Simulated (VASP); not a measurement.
Wanted: the native input for a VASP 6.6.1 run.

- Task: single point
- Functional: PBEsol
- Potentials or basis: VASP PAW PBE potentials, release 64 (Sc_sv, Pd)
- Cutoff: 500 eV
- k mesh: 12 × 12 × 12
- Occupations: fermi-dirac, width 0.05 eV
- Spin: no spin polarisation
- Dipole correction: no
- Further INCAR settings: ALGO = Normal; EDIFF = 1e-06; NBANDS = 18

The structure of ScPd lies in POSCAR:

```
ScPd
1.0
    3.2830000000      0.0000000000      0.0000000000
    0.0000000000      3.2830000000      0.0000000000
    0.0000000000      0.0000000000      3.2830000000
Sc Pd
1 1
Direct
    0.5000000000      0.5000000000      0.5000000000
    0.0000000000      0.0000000000      0.0000000000
```

One way to write it, as run:

INCAR

```
SYSTEM = ScPd
PREC     = Accurate       ! precision mode
ENCUT    = 500            ! plane-wave cutoff, eV
EDIFF    = 1E-6           ! SCF threshold, eV
ISMEAR   = -1             ! smearing method
SIGMA    = 0.05           ! smearing width, eV
LREAL    = .FALSE.        ! projectors in reciprocal space
LASPH    = .TRUE.         ! aspherical terms in the spheres
NELM     = 120            ! most SCF steps
ALGO     = Normal         ! electronic algorithm
ISIF     = 2              ! what is computed and relaxed
LWAVE    = .FALSE.        ! write WAVECAR
LCHARG   = .FALSE.        ! write CHGCAR
GGA      = PS             ! functional
NBANDS   = 18             ! bands
GGA_COMPAT= .FALSE.
```

KPOINTS

```
Automatic mesh
0
G
  12 12 12
  0 0 0
```

Potentials or basis: VASP PAW PBE potentials, release 64 (Sc_sv, Pd).

The run is started by

```bash
$ cat potpaw_PBE.64/Sc_sv/POTCAR potpaw_PBE.64/Pd/POTCAR > POTCAR
$ mpirun -np 1 vasp_std > vasp.out
```

It gave:

* Pressure: -1.5 GPa
* Band gap on the k mesh: zero (an odd number of electrons leaves a band half filled)

Caveat: the PAW data sets were made with another functional, which shifts forces and pressure a little.

Run time: 44 s on 1 thread of Intel Xeon 8259CL, on a shared host, peak memory 0.18 GiB.
